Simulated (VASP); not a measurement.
# AlOs (P4mm) in VASP: notebook

One crystal, AlOs, is run at these levels: r2SCAN; tasks: single point.

Program: VASP 6.6.1. These are calculated values, not measurements. Logs are shortened: lines on timing, memory, paths and dates and some standing lists are left out, and cuts for length are marked.

## (1) The crystal as given

The structure is tetragonal, space group P4mm (No. 99). Conventional cell: a = 2.998 Å, b = 2.998 Å, c = 2.998 Å, α = 90.00°, β = 90.00°, γ = 90.00°. Al (site symmetry 4mm) has 8 Os at 2.58 to 2.61 Å as nearest neighbours. Os (site symmetry 4mm) is surrounded by 8 Al at 2.58 to 2.61 Å.

The cell comes from a database or a generator and needn't be the stable form of this composition.

## (2) Single point, r2SCAN

File POSCAR:

```
AlOs
1.0
    2.9979100000      0.0000000000      0.0000000000
    0.0000000000      2.9979100000      0.0000000000
    0.0000000000      0.0000000000      2.9979100000
Al Os
1 1
Direct
    0.0000000000      0.0000000000     -0.0083391429
    0.5000000000      0.5000000000      0.5000000000
```

File INCAR.step1:

```
PREC     = Accurate       # precision mode
ENCUT    = 520            # plane-wave cutoff, eV
ISMEAR   = -1             # smearing method
SIGMA    = 0.15           # smearing width, eV
LREAL    = False          # projectors in reciprocal space
LASPH    = True           # aspherical terms in the spheres
NELM     = 80             # most SCF steps
NBANDS   = 12             # bands
GGA      = PE             # functional
ALGO     = Normal         # electronic algorithm
EDIFF    = 1E-4           # SCF threshold, eV
LWAVE    = True           # write WAVECAR
LCHARG   = False          # write CHGCAR
```

File INCAR.step2:

```
PREC     = Accurate       # precision mode
ENCUT    = 520            # plane-wave cutoff, eV
EDIFF    = 1E-6           # SCF threshold, eV
ISMEAR   = -1             # smearing method
SIGMA    = 0.15           # smearing width, eV
LREAL    = False          # projectors in reciprocal space
LASPH    = True           # aspherical terms in the spheres
NELM     = 80             # most SCF steps
ALGO     = Normal         # electronic algorithm
ISIF     = 2              # what is computed and relaxed
LWAVE    = False          # write WAVECAR
LCHARG   = True           # write CHGCAR
METAGGA  = R2SCAN         # meta-GGA
LMIXTAU  = True         
LELF     = True           # ELF
LVHAR    = True         
NBANDS   = 12             # bands
ISTART   = 1
```

File KPOINTS:

```
Automatic mesh
0
Gamma
  5 5 5
```

Potentials or basis: VASP PAW PBE potentials, release 64 (Al, Os).

On the command line:

```bash
cat potpaw_PBE.64/Al/POTCAR potpaw_PBE.64/Os/POTCAR > POTCAR
cp INCAR.step1 INCAR
mpirun -np 1 vasp_std > vasp.out
cp INCAR.step2 INCAR
mpirun -np 1 vasp_std > vasp.out
```

OUTCAR:

```text
PREC = Accurate
   ENCUT = 520
   EDIFF = 1E-6
   ISMEAR = -1
   LREAL = False
   LASPH = True
   NELM = 80
   ISIF = 2
   METAGGA = R2SCAN
   ISTART = 1

 ion  position               nearest neighbor table
   1  0.000  0.000  0.992-   2 2.58   2 2.58   2 2.58   2 2.58   2 2.61   2 2.61   2 2.61   2 2.61

   2  0.500  0.500  0.500-   1 2.58   1 2.58   1 2.58   1 2.58   1 2.61   1 2.61   1 2.61   1 2.61

  LATTYP: Found a simple cubic cell.
 ALAT       =     2.9979100000

  Lattice vectors:

 A1 = (   2.9979100000,   0.0000000000,   0.0000000000)
 A2 = (   0.0000000000,   2.9979100000,   0.0000000000)
 A3 = (   0.0000000000,   0.0000000000,   2.9979100000)

Analysis of symmetry for initial positions (statically):
=====================================================================
 Subroutine PRICEL returns:
 Original cell was already a primitive cell.

 Routine SETGRP: Setting up the symmetry group for a
 simple cubic supercell.

 Subroutine GETGRP returns: Found  8 space group operations
 (whereof  8 operations were pure point group operations)
 out of a pool of 48 trial point group operations.

The static configuration has the point symmetry C_4v.

Analysis of symmetry for dynamics (positions and initial velocities):
=====================================================================
 Subroutine PRICEL returns:
 Original cell was already a primitive cell.

 Routine SETGRP: Setting up the symmetry group for a
 simple cubic supercell.

 Subroutine GETGRP returns: Found  8 space group operations
 (whereof  8 operations were pure point group operations)
 out of a pool of 48 trial point group operations.

The dynamic configuration has the point symmetry C_4v.

 Subroutine INISYM returns: Found  8 space group operations
 (whereof  8 operations are pure point group operations),
 and found     1 'primitive' translations

----------------------------------------------------------------------------------------

                                     Primitive cell

  volume of cell :      26.9436

  direct lattice vectors                    reciprocal lattice vectors
     2.997910000  0.000000000  0.000000000     0.333565717  0.000000000  0.000000000
     0.000000000  2.997910000  0.000000000     0.000000000  0.333565717  0.000000000
     0.000000000  0.000000000  2.997910000     0.000000000  0.000000000  0.333565717

  length of vectors
     2.997910000  2.997910000  2.997910000     0.333565717  0.333565717  0.333565717

  position of ions in fractional coordinates (direct lattice)
     0.000000000  0.000000000  0.991660857
     0.500000000  0.500000000  0.500000000

  ion indices of the primitive-cell ions
   primitive index   ion index
                 1           1
                 2           2

----------------------------------------------------------------------------------------

 KPOINTS: Automatic mesh

Automatic generation of k-mesh.
 Grid dimensions read from file:
 generate k-points for:    5    5    5

 Generating k-lattice:

  Cartesian coordinates                     Fractional coordinates (reciprocal lattice)
     0.066713143  0.000000000  0.000000000     0.200000000  0.000000000  0.000000000
     0.000000000  0.066713143  0.000000000     0.000000000  0.200000000  0.000000000
     0.000000000  0.000000000  0.066713143     0.000000000  0.000000000  0.200000000

  Length of vectors
     0.066713143  0.066713143  0.066713143

  Shift w.r.t. Gamma in fractional coordinates (k-lattice)
     0.000000000  0.000000000  0.000000000

 Subroutine IBZKPT returns following result:
 ===========================================

 Found     18 irreducible k-points:

 Following reciprocal coordinates:
            Coordinates               Weight
  0.000000  0.000000  0.000000      1.000000
  0.200000  0.000000  0.000000      4.000000
  0.000000  0.000000  0.200000      2.000000
  0.400000  0.000000  0.000000      4.000000
  0.000000  0.000000  0.400000      2.000000
  0.200000  0.200000  0.000000      4.000000
[... 10 lines left out ...]
  0.200000  0.400000  0.400000     16.000000
  0.400000  0.400000  0.400000      8.000000
   k-points           NKPTS =     18   k-points in BZ     NKDIM =     18   number of bands    NBANDS=     12
   number of dos      NEDOS =    301   number of ions     NIONS =      2
   total plane-waves  NPLWV =  13824
   dimension x,y,z NGX =    24 NGY =   24 NGZ =   24
   dimension x,y,z NGXF=    48 NGYF=   48 NGZF=   48
   ions per type =               1   1
   NGX,Y,Z   is equivalent  to a cutoff of  13.31, 13.31, 13.31 a.u.
   NGXF,Y,Z  is equivalent  to a cutoff of  26.62, 26.62, 26.62 a.u.
 SYSTEM =  unknown system
   PREC   = accura    normal or accurate (medium, high low for compatibility)
   ISTART =      1    job   : 0-new  1-cont  2-samecut
   ICHARG =      0    charge: 1-file 2-atom 10-const
   ISPIN  =      1    spin polarized calculation?
   LNONCOLLINEAR =      F non collinear calculations
   LSORBIT =      F    spin-orbit coupling
   LASPH  =      T    aspherical Exc in radial PAW
   ENCUT  =  520.0 eV  38.22 Ry    6.18 a.u.   5.57  5.57  5.57*2*pi/ulx,y,z
   NELM   =     80;   NELMIN=  2; NELMDL=  0     # of ELM steps
   EDIFF  = 0.1E-05   stopping-criterion for ELM
   LREAL  =      F    real-space projection
   EDIFFG = 0.1E-04   stopping-criterion for IOM
   NSW    =      0    number of steps for IOM
   IBRION =     -1    ionic relax: 0-MD 1-quasi-New 2-CG
   NFREE  =      0    steps in history (QN), initial steepest desc. (CG)
   ISIF   =      2    stress and relaxation
   ISYM   =      2    0-nonsym 1-usesym 2-fastsym
   POTIM  = 0.5000    time-step for ionic-motion
   TEBEG  =    0.0;   TEEND  =   0.0 temperature during run
   PSTRESS=    0.0 pullay stress
   NELECT =      11.0000    total number of electrons
   NUPDOWN=      -1.0000    fix difference up-down
   EMIN   =  10.00;   EMAX   =-10.00  energy-range for DOS
   EFERMI =   0.00;   METHOD = LEGACY
   ISMEAR =    -1;   SIGMA  =   0.15  broadening in eV -4-tet -1-fermi 0-gaus
   EFERMI_NEDOS =   21; number of points for ismear=-14 and -15
   IALGO  =     38    algorithm
   IMIX   =      4    mixing-type and parameters
     AMIX     =   0.40;   BMIX     =  1.00
     AMIX_MAG =   1.60;   BMIX_MAG =  1.00
  volume/ion in A,a.u.               =      13.47        90.91
  Fermi-wavevector in a.u.,A,eV,Ry     =   1.214471  2.295017 20.067773  1.474940
  Thomas-Fermi vector in A             =   2.349890
   LORBIT       =      0    0 simple, 1 ext, 2 COOP (PROOUT), +10 PAW based schemes
   METAGGA = R2SCAN    functional components
   LHFCALC =     F    Hartree Fock is set to
   AEXX    =    0.0000 exact exchange contribution
   IVDW    =     0    specifies the selected vdW correction
   LEPSILON=     F    determine dielectric tensor
   LRPA    =     F    only Hartree local field effects (RPA)
 non-spin polarized calculation
  energy-cutoff  :      520.00
  volume of cell :       26.94
 maximum number of plane-waves:       739
 NGX is ok and might be reduce to    24
   NGX = 11   NGY = 11   NGZ = 11

 number of electron      11.0000001 magnetization

 Free energy of the ion-electron system (eV)
  ---------------------------------------------------
  ext. energy  EPLUGINS =         0.00000000
  ---------------------------------------------------
  free energy    TOTEN  =       -60.62165676 eV

  energy without entropy =      -60.49477972  energy(sigma->0) =      -60.55821824

 E-fermi :   8.8847     XC(G=0): -13.6847

 val. band max:        8.8723018490   @ k =   0.4000   0.4000   0.2000
 cond. band min:       9.2389426561   @ k =   0.0000   0.0000   0.0000
 fundamental gap:      0.3666408071
 Fermi energy:         8.8846815466

 k-point     1 :       0.0000    0.0000    0.0000
  band No.  band energies     occupation
      1      -2.6453      2.00000
      2       4.5396      2.00000
      3       4.5401      2.00000
      4       9.2389      0.17227
      5       9.2399      0.17126
      6       9.2399      0.17126
      7      14.8556      0.00000
      8      14.8556      0.00000
      9      14.8560      0.00000
     10      20.9360      0.00000
     11      20.9366      0.00000
     12      23.3339      0.00000

 k-point     2 :       0.2000    0.0000    0.0000
  band No.  band energies     occupation
      1      -1.8035      2.00000
      2       4.6907      2.00000
      3       4.8440      2.00000
      4       8.2100      1.97799
      5       8.2116      1.97775
      6       9.3573      0.08211
      7      12.5420      0.00000
      8      16.4543      0.00000
      9      16.4565      0.00000
     10      18.9371      0.00000
     11      22.0245      0.00000
     12      26.4982      0.00000

 k-point     3 :       0.0000    0.0000    0.2000
  band No.  band energies     occupation
      1      -1.8037      2.00000
      2       4.6909      2.00000
      3       4.8437      2.00000
      4       8.2113      1.97778
      5       8.2113      1.97778
      6       9.3563      0.08266
      7      12.5435      0.00000
      8      16.4537      0.00000
      9      16.4537      0.00000
     10      18.9383      0.00000
     11      22.0284      0.00000
     12      26.4965      0.00000
[... 196 lines left out ...]
 k-point    17 :       0.2000    0.4000    0.4000
  band No.  band energies     occupation
      1       2.2774      2.00000
      2       4.3414      2.00000
      3       4.9386      2.00000
      4       6.3406      2.00000
      5       8.7408      1.44606
      6       8.8717      1.04310
      7      12.3568      0.00000
      8      14.5443      0.00000
      9      15.7863      0.00000
     10      18.7171      0.00000
     11      21.4041      0.00000
     12      22.2903      0.00000

 k-point    18 :       0.4000    0.4000    0.4000
  band No.  band energies     occupation
      1       2.9597      2.00000
      2       3.6949      2.00000
      3       3.6955      2.00000
      4       9.5613      0.02174
      5       9.5614      0.02172
      6       9.6456      0.01246
      7      12.9128      0.00000
      8      14.1289      0.00000
      9      14.1303      0.00000
     10      18.4918      0.00000
     11      19.5551      0.00000
     12      19.5577      0.00000

------------------------ aborting loop because EDIFF is reached ----------------------------------------

  FORCE on cell =-STRESS in cart. coord.  units (eV):
  Direction    XX          YY          ZZ          XY          YZ          ZX
  --------------------------------------------------------------------------------------
  -------------------------------------------------------------------------------------
  Total        0.3028749      0.3028749      0.2906880      0.0000000      0.0000000      0.0000000
  in kB       18.0101842     18.0101842     17.2855003      0.0000000      0.0000000      0.0000000
  external PRESSURE =      17.7686229 kB  Pullay stress =       0.0000000 kB

 VOLUME and BASIS-vectors are now :
 -----------------------------------------------------------------------------
  energy-cutoff  :      520.00
  volume of cell :       26.94
      direct lattice vectors                 reciprocal lattice vectors
     2.997910000  0.000000000  0.000000000     0.333565717  0.000000000  0.000000000
     0.000000000  2.997910000  0.000000000     0.000000000  0.333565717  0.000000000
     0.000000000  0.000000000  2.997910000     0.000000000  0.000000000  0.333565717

 POSITION                                       TOTAL-FORCE (eV/Angst)
 -----------------------------------------------------------------------------------
      0.00000      0.00000      2.97291         0.000000     -0.000000      0.238742
      1.49896      1.49896      1.49896         0.000000      0.000000     -0.238742
 -----------------------------------------------------------------------------------
    total drift:                                0.000000     -0.000000     -0.000685

  FREE ENERGIE OF THE ION-ELECTRON SYSTEM (eV)
  ---------------------------------------------------
  free  energy   TOTEN  =       -60.6216567564 eV

  energy  without entropy=      -60.4947797205  energy(sigma->0) =      -60.55821824
```

Run time: 9.1 s. Hardware: 1 thread of Intel Xeon 6975P-C (Granite Rapids), shared host; peak memory 0.15 GiB.

Results:

| Item | Value |
| --- | --- |
| Free energy | -60.6217 eV |
| Pressure | 1.8 GPa |
| Largest force | 0.239 eV/Å |
| Band gap on the k mesh | none (metal or under the smearing width) |

Forces on the atoms (eV/Å):
```
Al   0.000  0.000  0.239
Os   0.000  0.000 -0.239
```

Caveat: the k mesh is coarse (spacing up to 0.42 Å⁻¹), so the values aren't converged; the PAW data sets were made with another functional, which shifts forces and pressure a little. Spin-orbit coupling is left out, which matters for the levels of Os.

(Part 1 of 2 ends here.)
